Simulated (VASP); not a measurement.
# Cs2TlBiF6 (Fm-3m) in VASP: a series of runs

The runs below take Cs2TlBiF6 through single point, with r2SCAN.

Everything below comes from runs of VASP 6.6.1. Logs are shortened: lines on timing, memory, paths and dates and some standing lists are left out, and cuts for length are marked.

**1. The cell of the first run**

The structure is cubic, space group Fm-3m (No. 225). Conventional cell: a = 9.791 Å, b = 9.791 Å, c = 9.791 Å, α = 90.00°, β = 90.00°, γ = 90.00°. Cs (site symmetry -43m) has 12 F at 3.47 Å and 4 Tl at 4.24 Å and 4 Bi at 4.24 Å within 4.6 Å. Tl (site symmetry m-3m) has 6 F at 2.64 Å within 3.5 Å. Within 3.0 Å of Bi (site symmetry m-3m) lie 6 F at 2.25 Å. F (site symmetry 4mm) has 1 Bi at 2.25 Å and 1 Tl at 2.64 Å within 3.0 Å.

**2. Single point, r2SCAN**

Contents of POSCAR:

```
Cs2TlBiF6
1.0
    0.0000000000      4.8955004600      4.8955004600
    4.8955004600      0.0000000000      4.8955004600
    4.8955004600      4.8955004600      0.0000000000
Cs Tl Bi F
2 1 1 6
Direct
    0.2500000000      0.2500000000      0.2500000000
    0.7500000000      0.7500000000      0.7500000000
    0.5000000000      0.5000000000      0.5000000000
    0.0000000000      0.0000000000      0.0000000000
    0.7697651400      0.2302348600      0.2302348600
    0.2302348600      0.7697651400      0.2302348600
    0.2302348600      0.7697651400      0.7697651400
    0.7697651400      0.2302348600      0.7697651400
    0.2302348600      0.2302348600      0.7697651400
    0.7697651400      0.7697651400      0.2302348600
```

Contents of INCAR.step1:

```
SYSTEM = Cs2TlBiF6
  ALGO = Normal
  EDIFF = 1E-4
  ENCUT = 520
  GGA = PE
  ISMEAR = -1
  LASPH = .True.
  LCHARG = .False.
  LREAL = .False.
  LWAVE = .True.
  NBANDS = 55
  NELM = 60
  PREC = Accurate
  SIGMA = 0.02
```

Contents of INCAR.step2:

```
SYSTEM = Cs2TlBiF6
  ALGO = Normal
  EDIFF = 1E-7
  ENCUT = 520
  ISIF = 2
  ISMEAR = -1
  ISTART = 1
  LASPH = .True.
  LCHARG = .True.
  LELF = .True.
  LMIXTAU = .True.
  LREAL = .False.
  LVHAR = .True.
  LWAVE = .False.
  METAGGA = R2SCAN
  NBANDS = 55
  NELM = 60
  PREC = Accurate
  SIGMA = 0.02
```

Contents of KPOINTS:

```
k-points
0
Gamma
  6 6 6
  0 0 0
```

Potentials or basis: VASP PAW PBE potentials, release 64 (Cs_sv, Tl_d, Bi_d, F).

Started as:

```bash
> cat potpaw_PBE.64/Cs_sv/POTCAR potpaw_PBE.64/Tl_d/POTCAR potpaw_PBE.64/Bi_d/POTCAR potpaw_PBE.64/F/POTCAR > POTCAR
> cp INCAR.step1 INCAR
> mpirun -np 1 vasp_std > vasp.out
> cp INCAR.step2 INCAR
> mpirun -np 1 vasp_std > vasp.out
```

OUTCAR:

```text
SYSTEM = Cs2TlBiF6
   EDIFF = 1E-7
   ENCUT = 520
   ISIF = 2
   ISMEAR = -1
   ISTART = 1
   LASPH = .True.
   LREAL = .False.
   METAGGA = R2SCAN
   NELM = 60
   PREC = Accurate

 ion  position               nearest neighbor table
   1  0.250  0.250  0.250-
   2  0.750  0.750  0.750-
   3  0.500  0.500  0.500-   5 2.64   6 2.64   7 2.64   8 2.64   9 2.64  10 2.64
   4  0.000  0.000  0.000-   5 2.25   6 2.25   7 2.25   8 2.25   9 2.25  10 2.25
   5  0.770  0.230  0.230-   4 2.25   3 2.64
   6  0.230  0.770  0.230-   4 2.25   3 2.64
   7  0.230  0.770  0.770-   4 2.25   3 2.64
   8  0.770  0.230  0.770-   4 2.25   3 2.64
   9  0.230  0.230  0.770-   4 2.25   3 2.64
  10  0.770  0.770  0.230-   4 2.25   3 2.64

  LATTYP: Found a face centered cubic cell.
 ALAT       =     9.7910009200

  Lattice vectors:

 A1 = (   0.0000000000,   4.8955004600,   4.8955004600)
 A2 = (   4.8955004600,   0.0000000000,   4.8955004600)
 A3 = (   4.8955004600,   4.8955004600,   0.0000000000)

Analysis of symmetry for initial positions (statically):
=====================================================================
 Subroutine PRICEL returns:
 Original cell was already a primitive cell.

 Routine SETGRP: Setting up the symmetry group for a
 face centered cubic supercell.

 Subroutine GETGRP returns: Found 48 space group operations
 (whereof 48 operations were pure point group operations)
 out of a pool of 48 trial point group operations.

The static configuration has the point symmetry O_h .

Analysis of symmetry for dynamics (positions and initial velocities):
=====================================================================
 Subroutine PRICEL returns:
 Original cell was already a primitive cell.

 Routine SETGRP: Setting up the symmetry group for a
 face centered cubic supercell.

 Subroutine GETGRP returns: Found 48 space group operations
 (whereof 48 operations were pure point group operations)
 out of a pool of 48 trial point group operations.

The dynamic configuration has the point symmetry O_h .

 Subroutine INISYM returns: Found 48 space group operations
 (whereof 48 operations are pure point group operations),
 and found     1 'primitive' translations

[... 105 lines left out ...]
   IBRION =     -1    ionic relax: 0-MD 1-quasi-New 2-CG
   NFREE  =      0    steps in history (QN), initial steepest desc. (CG)
   ISIF   =      2    stress and relaxation
   ISYM   =      2    0-nonsym 1-usesym 2-fastsym
   POTIM  = 0.5000    time-step for ionic-motion
   TEBEG  =    0.0;   TEEND  =   0.0 temperature during run
   PSTRESS=    0.0 pullay stress
   NELECT =      88.0000    total number of electrons
   NUPDOWN=      -1.0000    fix difference up-down
   EMIN   =  10.00;   EMAX   =-10.00  energy-range for DOS
   EFERMI =   0.00;   METHOD = LEGACY
   ISMEAR =    -1;   SIGMA  =   0.02  broadening in eV -4-tet -1-fermi 0-gaus
   EFERMI_NEDOS =   21; number of points for ismear=-14 and -15
   IALGO  =     38    algorithm
   IMIX   =      4    mixing-type and parameters
     AMIX     =   0.40;   BMIX     =  1.00
     AMIX_MAG =   1.60;   BMIX_MAG =  1.00
  volume/ion in A,a.u.               =      23.47       158.35
  Fermi-wavevector in a.u.,A,eV,Ry     =   1.180580  2.230972 18.963369  1.393768
  Thomas-Fermi vector in A             =   2.316869
   LORBIT       =      0    0 simple, 1 ext, 2 COOP (PROOUT), +10 PAW based schemes
   METAGGA = R2SCAN    functional components
   LHFCALC =     F    Hartree Fock is set to
   AEXX    =    0.0000 exact exchange contribution
   IVDW    =     0    specifies the selected vdW correction
   LEPSILON=     F    determine dielectric tensor
   LRPA    =     F    only Hartree local field effects (RPA)
 non-spin polarized calculation
  energy-cutoff  :      520.00
  volume of cell :      234.65
 maximum number of plane-waves:      6346
 NGX is ok and might be reduce to    54
   NGX = 25   NGY = 25   NGZ = 25

 number of electron      87.9999956 magnetization

 Free energy of the ion-electron system (eV)
  ---------------------------------------------------
  ext. energy  EPLUGINS =         0.00000000
  ---------------------------------------------------
  free energy    TOTEN  =      -206.34417704 eV

  energy without entropy =     -206.34417704  energy(sigma->0) =     -206.34417704

 E-fermi :   1.8731     XC(G=0):  -8.8666

 val. band max:        1.4155434419   @ k =   0.0000   0.0000   0.0000
 cond. band min:       4.7281267998   @ k =   0.0000   0.0000   0.0000
 fundamental gap:      3.3125833578
 Fermi energy:         1.8731374549

 k-point     1 :       0.0000    0.0000    0.0000
  band No.  band energies     occupation
      1     -23.0610      2.00000
      2     -23.0610      2.00000
      3     -22.6232      2.00000
      4     -22.3568      2.00000
      5     -22.3568      2.00000
      6     -22.3568      2.00000
[... 917 lines left out ...]
     54       8.6864      0.00000
     55       8.7175      0.00000

------------------------ aborting loop because EDIFF is reached ----------------------------------------

  FORCE on cell =-STRESS in cart. coord.  units (eV):
  Direction    XX          YY          ZZ          XY          YZ          ZX
  --------------------------------------------------------------------------------------
  -------------------------------------------------------------------------------------
  Total        0.0031616      0.0031616      0.0031616      0.0000000      0.0000000     -0.0000000
  in kB        0.0215871      0.0215871      0.0215871      0.0000000      0.0000000     -0.0000000
  external PRESSURE =       0.0215871 kB  Pullay stress =       0.0000000 kB

 VOLUME and BASIS-vectors are now :
 -----------------------------------------------------------------------------
  energy-cutoff  :      520.00
  volume of cell :      234.65
      direct lattice vectors                 reciprocal lattice vectors
     0.000000000  4.895500460  4.895500460    -0.102134604  0.102134604  0.102134604
     4.895500460  0.000000000  4.895500460     0.102134604 -0.102134604  0.102134604
     4.895500460  4.895500460  0.000000000     0.102134604  0.102134604 -0.102134604

 POSITION                                       TOTAL-FORCE (eV/Angst)
 -----------------------------------------------------------------------------------
      2.44775      2.44775      2.44775        -0.000000     -0.000000     -0.000000
      7.34325      7.34325      7.34325         0.000000      0.000000     -0.000000
      4.89550      4.89550      4.89550        -0.000000      0.000000     -0.000000
      0.00000      0.00000      0.00000        -0.000000      0.000000     -0.000000
      2.25423      4.89550      4.89550         0.053907      0.000000     -0.000000
      4.89550      2.25423      4.89550        -0.000000      0.053907     -0.000000
      7.53677      4.89550      4.89550        -0.053907      0.000000     -0.000000
      4.89550      7.53677      4.89550        -0.000000     -0.053907     -0.000000
      4.89550      4.89550      2.25423        -0.000000      0.000000      0.053907
      4.89550      4.89550      7.53677        -0.000000      0.000000     -0.053907
 -----------------------------------------------------------------------------------
    total drift:                                0.000000      0.000000      0.000000

  FREE ENERGIE OF THE ION-ELECTRON SYSTEM (eV)
  ---------------------------------------------------
  free  energy   TOTEN  =      -206.3441770353 eV

  energy  without entropy=     -206.3441770353  energy(sigma->0) =     -206.34417704
```

OSZICAR.step1:

```text
N       E                     dE             d eps       ncg     rms          rms(c)
DAV:   1     0.819691176555E+03    0.81969E+03   -0.44494E+04  1760   0.154E+03
DAV:   2     0.416570098823E+02   -0.77803E+03   -0.75121E+03  1991   0.384E+02
DAV:   3    -0.461507493679E+02   -0.87808E+02   -0.86755E+02  1894   0.142E+02
DAV:   4    -0.493221666599E+02   -0.31714E+01   -0.31535E+01  2128   0.293E+01
DAV:   5    -0.494035005161E+02   -0.81334E-01   -0.81297E-01  2165   0.482E+00    0.141E+01
DAV:   6    -0.430664948960E+02    0.63370E+01   -0.23839E+01  2409   0.319E+01    0.515E+00
DAV:   7    -0.432365940042E+02   -0.17010E+00   -0.36440E+00  2123   0.727E+00    0.339E+00
DAV:   8    -0.431929706423E+02    0.43623E-01   -0.43931E-01  2106   0.396E+00    0.889E-01
DAV:   9    -0.431765706087E+02    0.16400E-01   -0.97260E-02  2417   0.218E+00    0.200E-01
DAV:  10    -0.431795339302E+02   -0.29633E-02   -0.12524E-02  2276   0.578E-01    0.912E-02
DAV:  11    -0.431798071152E+02   -0.27319E-03   -0.82346E-04  2386   0.157E-01    0.295E-02
DAV:  12    -0.431798097326E+02   -0.26174E-05   -0.60745E-05  1346   0.463E-02
   1 F= -.43179810E+02 E0= -.43179810E+02  d E =-.102554E-11
```

It took 11 min on 1 thread of Intel Xeon 6975P-C (Granite Rapids), shared host; peak memory 0.55 GiB.

What came out:

* Free energy: -206.3442 eV
* Pressure: 0.0 GPa
* Largest force: 0.054 eV/Å
* Band gap on the k mesh: 3.31 eV

Forces in eV/Å, atoms in the order of the input:
```
Cs   0.000  0.000  0.000
Cs   0.000  0.000  0.000
Tl   0.000  0.000  0.000
Bi   0.000  0.000  0.000
F    0.054  0.000  0.000
F    0.000  0.054  0.000
F   -0.054  0.000  0.000
F    0.000 -0.054  0.000
F    0.000  0.000  0.054
F    0.000  0.000 -0.054
```

Caveat: the PAW data sets were made with another functional, which shifts forces and pressure a little; spin-orbit coupling is left out, which moves the levels of the heavy elements. r2SCAN opens gaps a little over a GGA but as a rule still falls short of measured ones.

**3. Single point, r2SCAN**

This run uses another cell than the first one, of 23.93 Å³/atom.

Contents of POSCAR:

```
Cs2TlBiF6
1.0
    0.0000000000      4.9279219400      4.9279219400
    4.9279219400      0.0000000000      4.9279219400
    4.9279219400      4.9279219400      0.0000000000
Cs Tl Bi F
2 1 1 6
Direct
    0.2500000000      0.2500000000      0.2500000000
    0.7500000000      0.7500000000      0.7500000000
    0.5000000000      0.5000000000      0.5000000000
    0.0000000000      0.0000000000      0.0000000000
    0.7706793534      0.2293206466      0.2293206466
    0.2293206466      0.7706793534      0.2293206466
    0.2293206466      0.7706793534      0.7706793534
    0.7706793534      0.2293206466      0.7706793534
    0.2293206466      0.2293206466      0.7706793534
    0.7706793534      0.7706793534      0.2293206466
```

Contents of INCAR.step1:

```
SYSTEM = Cs2TlBiF6
PREC = Accurate
ENCUT = 520
ISMEAR = -1
SIGMA = 0.02
LREAL = .FALSE.
LASPH = .TRUE.
NELM = 60
NBANDS = 55
GGA = PE
ALGO = Normal
EDIFF = 1E-4
LWAVE = .TRUE.
LCHARG = .FALSE.
```

Contents of INCAR.step2:

```
SYSTEM = Cs2TlBiF6
PREC = Accurate
ENCUT = 520
EDIFF = 1E-6
ISMEAR = -1
SIGMA = 0.02
LREAL = .FALSE.
LASPH = .TRUE.
NELM = 60
ALGO = Normal
ISIF = 2
LWAVE = .FALSE.
LCHARG = .FALSE.
METAGGA = R2SCAN
LMIXTAU = .TRUE.
NBANDS = 55
ISTART = 1
```

Contents of KPOINTS:

```
Automatic mesh
0
G
  6 6 6
  0 0 0
```

Potentials or basis: VASP PAW PBE potentials, release 64 (Cs_sv, Tl_d, Bi_d, F).

Started as:

```bash
> cat potpaw_PBE.64/Cs_sv/POTCAR potpaw_PBE.64/Tl_d/POTCAR potpaw_PBE.64/Bi_d/POTCAR potpaw_PBE.64/F/POTCAR > POTCAR
> cp INCAR.step1 INCAR
> mpirun -np 1 vasp_std > vasp.out
> cp INCAR.step2 INCAR
> mpirun -np 1 vasp_std > vasp.out
```

Wall time 9.2 min (1 thread of Intel Xeon 6975P-C (Granite Rapids), shared host); peak memory 0.54 GiB.

The run converged. Its results:

```yaml
Free_energy: -206.3380 eV
Pressure: -0.6 GPa
Largest_force: 0.054 eV/Å
Band_gap_on_the_k_mesh: 3.41 eV
```

Forces on the atoms (eV/Å):
```
Cs   0.000  0.000  0.000
Cs   0.000  0.000  0.000
Tl   0.000  0.000  0.000
Bi   0.000  0.000  0.000
F    0.054  0.000  0.000
F    0.000  0.054  0.000
F   -0.054  0.000  0.000
F    0.000 -0.054  0.000
F    0.000  0.000  0.054
F    0.000  0.000 -0.054
```

Levels at points of the mesh, in eV from the valence-band top:
| k point | band 41 | band 42 | band 43 | band 44 | band 45 | band 46 | band 47 | band 48 |
| --- | --- | --- | --- | --- | --- | --- | --- | --- |
| (0.00, 0.00, 0.00) | -3.42 | -3.42 | -3.42 | 0.00 | 3.41 | 3.41 | 3.41 | 5.05 |
| (0.50, 0.00, 0.00) | -3.49 | -3.48 | -1.94 | -1.77 | 4.73 | 4.73 | 4.92 | 4.94 |
| (0.50, 0.50, 0.00) | -3.54 | -3.42 | -1.87 | -0.87 | 3.69 | 4.28 | 4.28 | 5.82 |

Caveat: the PAW data sets were made with another functional, which shifts forces and pressure a little; spin-orbit coupling is left out, which moves the levels of the heavy elements. A k mesh can miss the band edges.
